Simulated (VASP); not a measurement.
# Si (P6/mmm) in VASP: notebook

Si is run at these levels: r2SCAN; tasks: single point.

Everything below comes from runs of VASP 6.6.1. Logs are shortened: lines on timing, memory, paths and dates and some standing lists are left out, and cuts for length are marked.

### Step 1. The cell of the first run

The structure is hexagonal, space group P6/mmm (No. 191). The conventional cell has a = 2.621 Å, b = 2.621 Å, c = 2.540 Å, α = 90.00°, β = 90.00°, γ = 120.00°. Within 3.4 Å of Si (site symmetry 6/mmm) lie 8 Si at 2.54 to 2.62 Å.

This isn't the form of Si at room conditions, which is diamond.

### Step 2. Single point, r2SCAN (strain +0.000 along x and y, +0.030 along z)

POSCAR reads:

```
Si
1.0
    2.6205428149      0.0000000000      0.0000000000
   -1.3102714075      2.2694566494      0.0000000000
    0.0000000000      0.0000000000      2.5403450217
Si
1
Direct
    0.0000000000      0.0000000000      0.0000000000
```

INCAR.step1 reads:

```
ALGO = Normal ; EDIFF = 1E-4
ENCUT = 520 ; GGA = PE
ISMEAR = 0 ; LASPH = True
LCHARG = False ; LREAL = False
LWAVE = True ; NBANDS = 8
NELM = 100 ; PREC = Accurate
SIGMA = 0.15
```

INCAR.step2 reads:

```
ALGO = Normal ; EDIFF = 1E-6
ENCUT = 520 ; ISIF = 2
ISMEAR = 0 ; ISTART = 1
LASPH = True ; LCHARG = False
LMIXTAU = True ; LREAL = False
LWAVE = False ; METAGGA = R2SCAN
NBANDS = 8 ; NELM = 100
PREC = Accurate ; SIGMA = 0.15
```

KPOINTS reads:

```
k-points
0
Gamma
  24 24 20
```

Potentials or basis: VASP PAW PBE potentials, release 64 (Si).

Run with:

```console
$ cat potpaw_PBE.64/Si/POTCAR > POTCAR
$ cp INCAR.step1 INCAR
$ mpirun -np 1 vasp_std > vasp.out
$ cp INCAR.step2 INCAR
$ mpirun -np 1 vasp_std > vasp.out
```

OUTCAR:

```text
EDIFF = 1E-6
   ENCUT = 520
   ISIF = 2
   ISMEAR = 0
   ISTART = 1
   LASPH = True
   LREAL = False
   METAGGA = R2SCAN
   NELM = 100
   PREC = Accurate

 ion  position               nearest neighbor table
   1  0.000  0.000  0.000-

  LATTYP: Found a hexagonal cell.
 ALAT       =     2.6205428149
 C/A-ratio  =     0.9693964957

  Lattice vectors:

 A1 = (   2.6205428149,   0.0000000000,   0.0000000000)
 A2 = (  -1.3102714075,   2.2694566494,   0.0000000000)
 A3 = (   0.0000000000,   0.0000000000,   2.5403450217)

Analysis of symmetry for initial positions (statically):
=====================================================================
 Subroutine PRICEL returns:
 Original cell was already a primitive cell.

 Routine SETGRP: Setting up the symmetry group for a
 hexagonal supercell.

 Subroutine GETGRP returns: Found 24 space group operations
 (whereof 24 operations were pure point group operations)
 out of a pool of 24 trial point group operations.

The static configuration has the point symmetry D_6h.

Analysis of symmetry for dynamics (positions and initial velocities):
=====================================================================
 Subroutine PRICEL returns:
 Original cell was already a primitive cell.

 Routine SETGRP: Setting up the symmetry group for a
 hexagonal supercell.

 Subroutine GETGRP returns: Found 24 space group operations
 (whereof 24 operations were pure point group operations)
 out of a pool of 24 trial point group operations.

The dynamic configuration has the point symmetry D_6h.

 Subroutine INISYM returns: Found 24 space group operations
 (whereof 24 operations are pure point group operations),
 and found     1 'primitive' translations

----------------------------------------------------------------------------------------

                                     Primitive cell

  volume of cell :      15.1080

  direct lattice vectors                    reciprocal lattice vectors
     2.620542815  0.000000000  0.000000000     0.381600329  0.220317053  0.000000000
    -1.310271407  2.269456649  0.000000000     0.000000000  0.440634105  0.000000000
     0.000000000  0.000000000  2.540345022     0.000000000  0.000000000  0.393647316

  length of vectors
     2.620542815  2.620542815  2.540345022     0.440634105  0.440634105  0.393647316

  position of ions in fractional coordinates (direct lattice)
     0.000000000  0.000000000  0.000000000

  ion indices of the primitive-cell ions
   primitive index   ion index
                 1           1

----------------------------------------------------------------------------------------

 KPOINTS: k-points

Automatic generation of k-mesh.
 Grid dimensions read from file:
 generate k-points for:   24   24   20

 Generating k-lattice:

  Cartesian coordinates                     Fractional coordinates (reciprocal lattice)
     0.015900014  0.009179877  0.000000000     0.041666667  0.000000000  0.000000000
     0.000000000  0.018359754  0.000000000     0.000000000  0.041666667  0.000000000
     0.000000000  0.000000000  0.019682366     0.000000000  0.000000000  0.050000000

  Length of vectors
     0.018359754  0.018359754  0.019682366

  Shift w.r.t. Gamma in fractional coordinates (k-lattice)
     0.000000000  0.000000000  0.000000000

 Subroutine IBZKPT returns following result:
 ===========================================

 Found    671 irreducible k-points:

 Following reciprocal coordinates:
            Coordinates               Weight
  0.000000  0.000000  0.000000      1.000000
  0.041667  0.000000  0.000000      6.000000
  0.083333 -0.000000  0.000000      6.000000
  0.125000 -0.000000  0.000000      6.000000
  0.166667  0.000000  0.000000      6.000000
  0.208333 -0.000000  0.000000      6.000000
[... 16 lines left out ...]
  0.416667  0.041667  0.000000     12.000000
  0.458333  0.041667  0.000000     12.000000
 [... further k-points ...]
   k-points           NKPTS =    671   k-points in BZ     NKDIM =    671   number of bands    NBANDS=      8
   number of dos      NEDOS =    301   number of ions     NIONS =      1
   total plane-waves  NPLWV =   8000
   dimension x,y,z NGX =    20 NGY =   20 NGZ =   20
   dimension x,y,z NGXF=    40 NGYF=   40 NGZF=   40
   ions per type =               1
   NGX,Y,Z   is equivalent  to a cutoff of  12.69, 12.69, 13.09 a.u.
   NGXF,Y,Z  is equivalent  to a cutoff of  25.38, 25.38, 26.18 a.u.
 SYSTEM =  unknown system
   PREC   = accura    normal or accurate (medium, high low for compatibility)
   ISTART =      1    job   : 0-new  1-cont  2-samecut
   ICHARG =      0    charge: 1-file 2-atom 10-const
   ISPIN  =      1    spin polarized calculation?
   LNONCOLLINEAR =      F non collinear calculations
   LSORBIT =      F    spin-orbit coupling
   LASPH  =      T    aspherical Exc in radial PAW
   ENCUT  =  520.0 eV  38.22 Ry    6.18 a.u.   4.87  4.87  4.72*2*pi/ulx,y,z
   NELM   =    100;   NELMIN=  2; NELMDL=  0     # of ELM steps
   EDIFF  = 0.1E-05   stopping-criterion for ELM
   LREAL  =      F    real-space projection
   EDIFFG = 0.1E-04   stopping-criterion for IOM
   NSW    =      0    number of steps for IOM
   IBRION =     -1    ionic relax: 0-MD 1-quasi-New 2-CG
   NFREE  =      0    steps in history (QN), initial steepest desc. (CG)
   ISIF   =      2    stress and relaxation
   ISYM   =      2    0-nonsym 1-usesym 2-fastsym
   POTIM  = 0.5000    time-step for ionic-motion
   TEBEG  =    0.0;   TEEND  =   0.0 temperature during run
   PSTRESS=    0.0 pullay stress
   NELECT =       4.0000    total number of electrons
   NUPDOWN=      -1.0000    fix difference up-down
   EMIN   =  10.00;   EMAX   =-10.00  energy-range for DOS
   EFERMI =   0.00;   METHOD = LEGACY
   ISMEAR =     0;   SIGMA  =   0.15  broadening in eV -4-tet -1-fermi 0-gaus
   EFERMI_NEDOS =   21; number of points for ismear=-14 and -15
   IALGO  =     38    algorithm
   IMIX   =      4    mixing-type and parameters
     AMIX     =   0.40;   BMIX     =  1.00
     AMIX_MAG =   1.60;   BMIX_MAG =  1.00
  volume/ion in A,a.u.               =      15.11       101.95
  Fermi-wavevector in a.u.,A,eV,Ry     =   1.051218  1.986514 15.035250  1.105060
  Thomas-Fermi vector in A             =   2.186253
   LORBIT       =      0    0 simple, 1 ext, 2 COOP (PROOUT), +10 PAW based schemes
   METAGGA = R2SCAN    functional components
   LHFCALC =     F    Hartree Fock is set to
   AEXX    =    0.0000 exact exchange contribution
   IVDW    =     0    specifies the selected vdW correction
   LEPSILON=     F    determine dielectric tensor
   LRPA    =     F    only Hartree local field effects (RPA)
 non-spin polarized calculation
 Gauss-broadening in eV      SIGMA  =   0.15
  energy-cutoff  :      520.00
  volume of cell :       15.11
 maximum number of plane-waves:       426
 NGX is ok and might be reduce to    20
   NGX =  9   NGY =  9   NGZ =  9

 number of electron       4.0000000 magnetization

 Free energy of the ion-electron system (eV)
  ---------------------------------------------------
  ext. energy  EPLUGINS =         0.00000000
  ---------------------------------------------------
  free energy    TOTEN  =        -8.32046166 eV

  energy without entropy =       -8.31652929  energy(sigma->0) =       -8.31849548

 E-fermi :   9.3365     XC(G=0): -11.5336

 val. band max:        9.3306348993   @ k =   0.2917  -0.0000   0.1500
 cond. band min:       9.3632884451   @ k =   0.3750   0.1250   0.4000
 fundamental gap:      0.0326535458
 Fermi energy:         9.3365207649

 k-point     1 :       0.0000    0.0000    0.0000
  band No.  band energies     occupation
      1      -5.3352      2.00000
      2      16.6143      0.00000
      3      16.8674      0.00000
      4      20.6573      0.00000
      5      20.6573      0.00000
      6      22.5454      0.00000
      7      22.5454      0.00000
      8      28.2679      0.00000

 k-point     2 :       0.0417    0.0000    0.0000
  band No.  band energies     occupation
      1      -5.2836      2.00000
      2      16.6585      0.00000
      3      16.7461      0.00000
      4      20.1457      0.00000
      5      20.2107      0.00000
      6      22.6021      0.00000
      7      23.0810      0.00000
      8      28.8478      0.00000

 k-point     3 :       0.0833   -0.0000    0.0000
  band No.  band energies     occupation
      1      -5.1287      2.00000
      2      16.2816      0.00000
      3      16.7910      0.00000
      4      19.1865      0.00000
      5      19.4210      0.00000
      6      22.6107      0.00000
      7      24.1374      0.00000
      8      30.2201      0.00000

 k-point     4 :       0.1250   -0.0000    0.0000
  band No.  band energies     occupation
      1      -4.8708      2.00000
      2      15.2847      0.00000
      3      17.0115      0.00000
      4      18.4475      0.00000
      5      18.6268      0.00000
      6      22.5721      0.00000
      7      25.3746      0.00000
      8      31.3473      0.00000

 k-point     5 :       0.1667    0.0000    0.0000
  band No.  band energies     occupation
      1      -4.5104      2.00000
      2      13.8559      0.00000
      3      17.3196      0.00000
      4      17.8930      0.00000
      5      18.0120      0.00000
      6      22.5916      0.00000
      7      26.7251      0.00000
      8      32.1746      0.00000

 k-point     6 :       0.2083   -0.0000    0.0000
  band No.  band energies     occupation
      1      -4.0480      2.00000
      2      12.2526      0.00000
      3      17.2366      0.00000
      4      17.6989      0.00000
      5      17.7143      0.00000
      6      22.7404      0.00000
      7      28.1674      0.00000
      8      32.0569      0.00000

 k-point     7 :       0.2500   -0.0000    0.0000
  band No.  band energies     occupation
      1      -3.4846      2.00000
      2      10.6162      0.00000
      3      16.6639      0.00000
      4      17.4162      0.00000
      5      18.1940      0.00000
      6      23.0470      0.00000
      7      29.6879      0.00000
      8      30.7000      0.00000

 k-point     8 :       0.2917   -0.0000    0.0000
  band No.  band energies     occupation
      1      -2.8212      2.00000
      2       9.0067      1.99813
      3      16.1775      0.00000
      4      17.1471      0.00000
      5      18.7561      0.00000
      6      23.5117      0.00000
      7      29.3550      0.00000
      8      31.2715      0.00000

 k-point     9 :       0.3333    0.0000    0.0000
  band No.  band energies     occupation
      1      -2.0592      2.00000
      2       7.4524      2.00000
      3      15.7787      0.00000
      4      16.9012      0.00000
      5      19.3956      0.00000
      6      24.1208      0.00000
      7      28.0507      0.00000
      8      32.4977      0.00000

 k-point    10 :       0.3750   -0.0000    0.0000
  band No.  band energies     occupation
      1      -1.2006      2.00000
      2       5.9690      2.00000
      3      15.4681      0.00000
      4      16.6931      0.00000
      5      20.1021      0.00000
      6      24.8551      0.00000
      7      26.8136      0.00000
      8      31.4680      0.00000
[... 78 lines left out ...]
 k-point    18 :       0.2083    0.0417    0.0000
  band No.  band energies     occupation
      1      -3.7405      2.00000
      2      11.4621      0.00000
      3      15.8427      0.00000
      4      17.9763      0.00000
      5      18.5363      0.00000
      6      23.0226      0.00000
      7      28.6014      0.00000
      8      31.3704      0.00000

 k-point    19 :       0.2500    0.0417    0.0000
  band No.  band energies     occupation
      1      -3.1270      2.00000
      2       9.8385      0.00000
      3      15.3288      0.00000
      4      18.2988      0.00000
      5      18.4974      0.00000
      6      23.3708      0.00000
      7      30.0311      0.00000
      8      30.1009      0.00000

 k-point    20 :       0.2917    0.0417    0.0000
  band No.  band energies     occupation
      1      -2.4142      2.00000
      2       8.2560      2.00000
      3      14.8983      0.00000
      4      18.0643      0.00000
      5      19.0987      0.00000
      6      23.8832      0.00000
      7      28.7134      0.00000
      8      31.5688      0.00000

 k-point    21 :       0.3333    0.0417    0.0000
  band No.  band energies     occupation
      1      -1.6038      2.00000
      2       6.7367      2.00000
      3      14.5514      0.00000
      4      17.8511      0.00000
      5      19.7730      0.00000
      6      24.5403      0.00000
      7      27.4460      0.00000
      8      31.9057      0.00000

 k-point    22 :       0.3750    0.0417    0.0000
  band No.  band energies     occupation
      1      -0.6984      2.00000
      2       5.2935      2.00000
      3      14.2897      0.00000
      4      17.6768      0.00000
      5      20.5041      0.00000
      6      25.3173      0.00000
      7      26.2595      0.00000
      8      30.9151      0.00000

 k-point    23 :       0.4167    0.0417    0.0000
  band No.  band energies     occupation
      1       0.2954      2.00000
      2       3.9388      2.00000
      3      14.1145      0.00000
      4      17.5539      0.00000
      5      21.2460      0.00000
      6      25.2094      0.00000
      7      26.1744      0.00000
      8      29.8113      0.00000

 k-point    24 :       0.4583    0.0417    0.0000
  band No.  band energies     occupation
      1       1.3362      2.00000
      2       2.7168      2.00000
      3      14.0266      0.00000
      4      17.4906      0.00000
      5      21.8337      0.00000
      6      24.4661      0.00000
      7      26.9697      0.00000
      8      28.8770      0.00000

 [... further k-points ...]
[... 5 lines left out ...]
  --------------------------------------------------------------------------------------
  -------------------------------------------------------------------------------------
  Total        0.1056476      0.1056476     -0.6515310     -0.0000000      0.0000000      0.0000000
  in kB       11.2037749     11.2037749    -69.0939119     -0.0000000      0.0000000      0.0000000
  external PRESSURE =     -15.5621207 kB  Pullay stress =       0.0000000 kB

 VOLUME and BASIS-vectors are now :
 -----------------------------------------------------------------------------
  energy-cutoff  :      520.00
  volume of cell :       15.11
      direct lattice vectors                 reciprocal lattice vectors
     2.620542815  0.000000000  0.000000000     0.381600329  0.220317053  0.000000000
    -1.310271407  2.269456649  0.000000000     0.000000000  0.440634105  0.000000000
     0.000000000  0.000000000  2.540345022     0.000000000  0.000000000  0.393647316

 POSITION                                       TOTAL-FORCE (eV/Angst)
 -----------------------------------------------------------------------------------
      0.00000      0.00000      0.00000         0.000000      0.000000      0.000000
 -----------------------------------------------------------------------------------
    total drift:                               -0.000000     -0.000000     -0.000000

  FREE ENERGIE OF THE ION-ELECTRON SYSTEM (eV)
  ---------------------------------------------------
  free  energy   TOTEN  =        -8.3204616598 eV

  energy  without entropy=       -8.3165292938  energy(sigma->0) =       -8.31849548
```

Run time: 3.9 min. Hardware: 1 thread of AMD EPYC 7R43 (Zen 3), shared host; peak memory 0.14 GiB.

What came out:

* Free energy: -8.3205 eV
* Pressure: -1.6 GPa
* Band gap on the k mesh: zero (bands 2 and 3 overlap by 11.96 eV)

Stress tensor (GPa, compression positive):
```
 1.12  0.00  0.00
 0.00  1.12  0.00
 0.00  0.00 -6.91
```

Caveat: the cell differs from its parent crystal (strain +0.000 along x and y, +0.030 along z); the PAW data sets were made with another functional, which shifts forces and pressure a little.

### Step 3. Single point, r2SCAN (strain +0.030 along x and y, -0.030 along z)

POSCAR reads:

```
Si
1.0
    2.6991590993      0.0000000000      0.0000000000
   -1.3495795497      2.3375403489      0.0000000000
    0.0000000000      0.0000000000      2.3923637583
Si
1
Direct
    0.0000000000      0.0000000000      0.0000000000
```

INCAR.step1 reads:

```
  ALGO = Normal
  EDIFF = 1E-4
  ENCUT = 520
  GGA = PE
  ISMEAR = 0
  LASPH = T
  LCHARG = F
  LREAL = F
  LWAVE = T
  NBANDS = 8
  NELM = 60
  PREC = Accurate
  SIGMA = 0.15
```

INCAR.step2 reads:

```
  ALGO = Normal
  EDIFF = 1E-7
  ENCUT = 520
  ISIF = 2
  ISMEAR = 0
  ISTART = 1
  LASPH = T
  LCHARG = F
  LMIXTAU = T
  LREAL = F
  LWAVE = F
  METAGGA = R2SCAN
  NBANDS = 8
  NELM = 60
  PREC = Accurate
  SIGMA = 0.15
```

KPOINTS is that of step 2.

Potentials or basis: VASP PAW PBE potentials, release 64 (Si).

Run with:

```console
$ cat potpaw_PBE.64/Si/POTCAR > POTCAR
$ cp INCAR.step1 INCAR
$ mpirun -np 1 vasp_std > vasp.out
$ cp INCAR.step2 INCAR
$ mpirun -np 1 vasp_std > vasp.out
```

It took 3.9 min on 1 thread of AMD EPYC 7R43 (Zen 3), shared host; peak memory 0.14 GiB.

Results (log left out):

* Free energy: -8.3065 eV
* Pressure: 0.1 GPa
* Band gap on the k mesh: zero (bands 2 and 3 overlap by 13.13 eV)

Stress tensor (GPa, compression positive):
```
-3.93  0.00  0.00
 0.00 -3.93  0.00
 0.00  0.00  8.23
```

Levels at points of the mesh, in eV from the Fermi level:
```csv
k point,band 1,band 2,band 3,band 4,band 5,band 6
"(0.00, 0.00, 0.00)",-14.68,8.26,9.52,9.52,10.22,12.22
"(0.50, 0.00, 0.00)",-8.43,-7.12,4.54,6.33,14.89,17.50
"(0.00, 0.00, 0.50)",-8.85,-7.35,14.06,14.06,15.67,15.67
"(0.50, 0.00, 0.50)",-2.70,-2.53,-1.53,1.86,9.07,12.23
```

Caveat: the cell differs from its parent crystal (strain +0.030 along x and y, -0.030 along z); the PAW data sets were made with another functional, which shifts forces and pressure a little.

(Continued in part 2 of 2.)
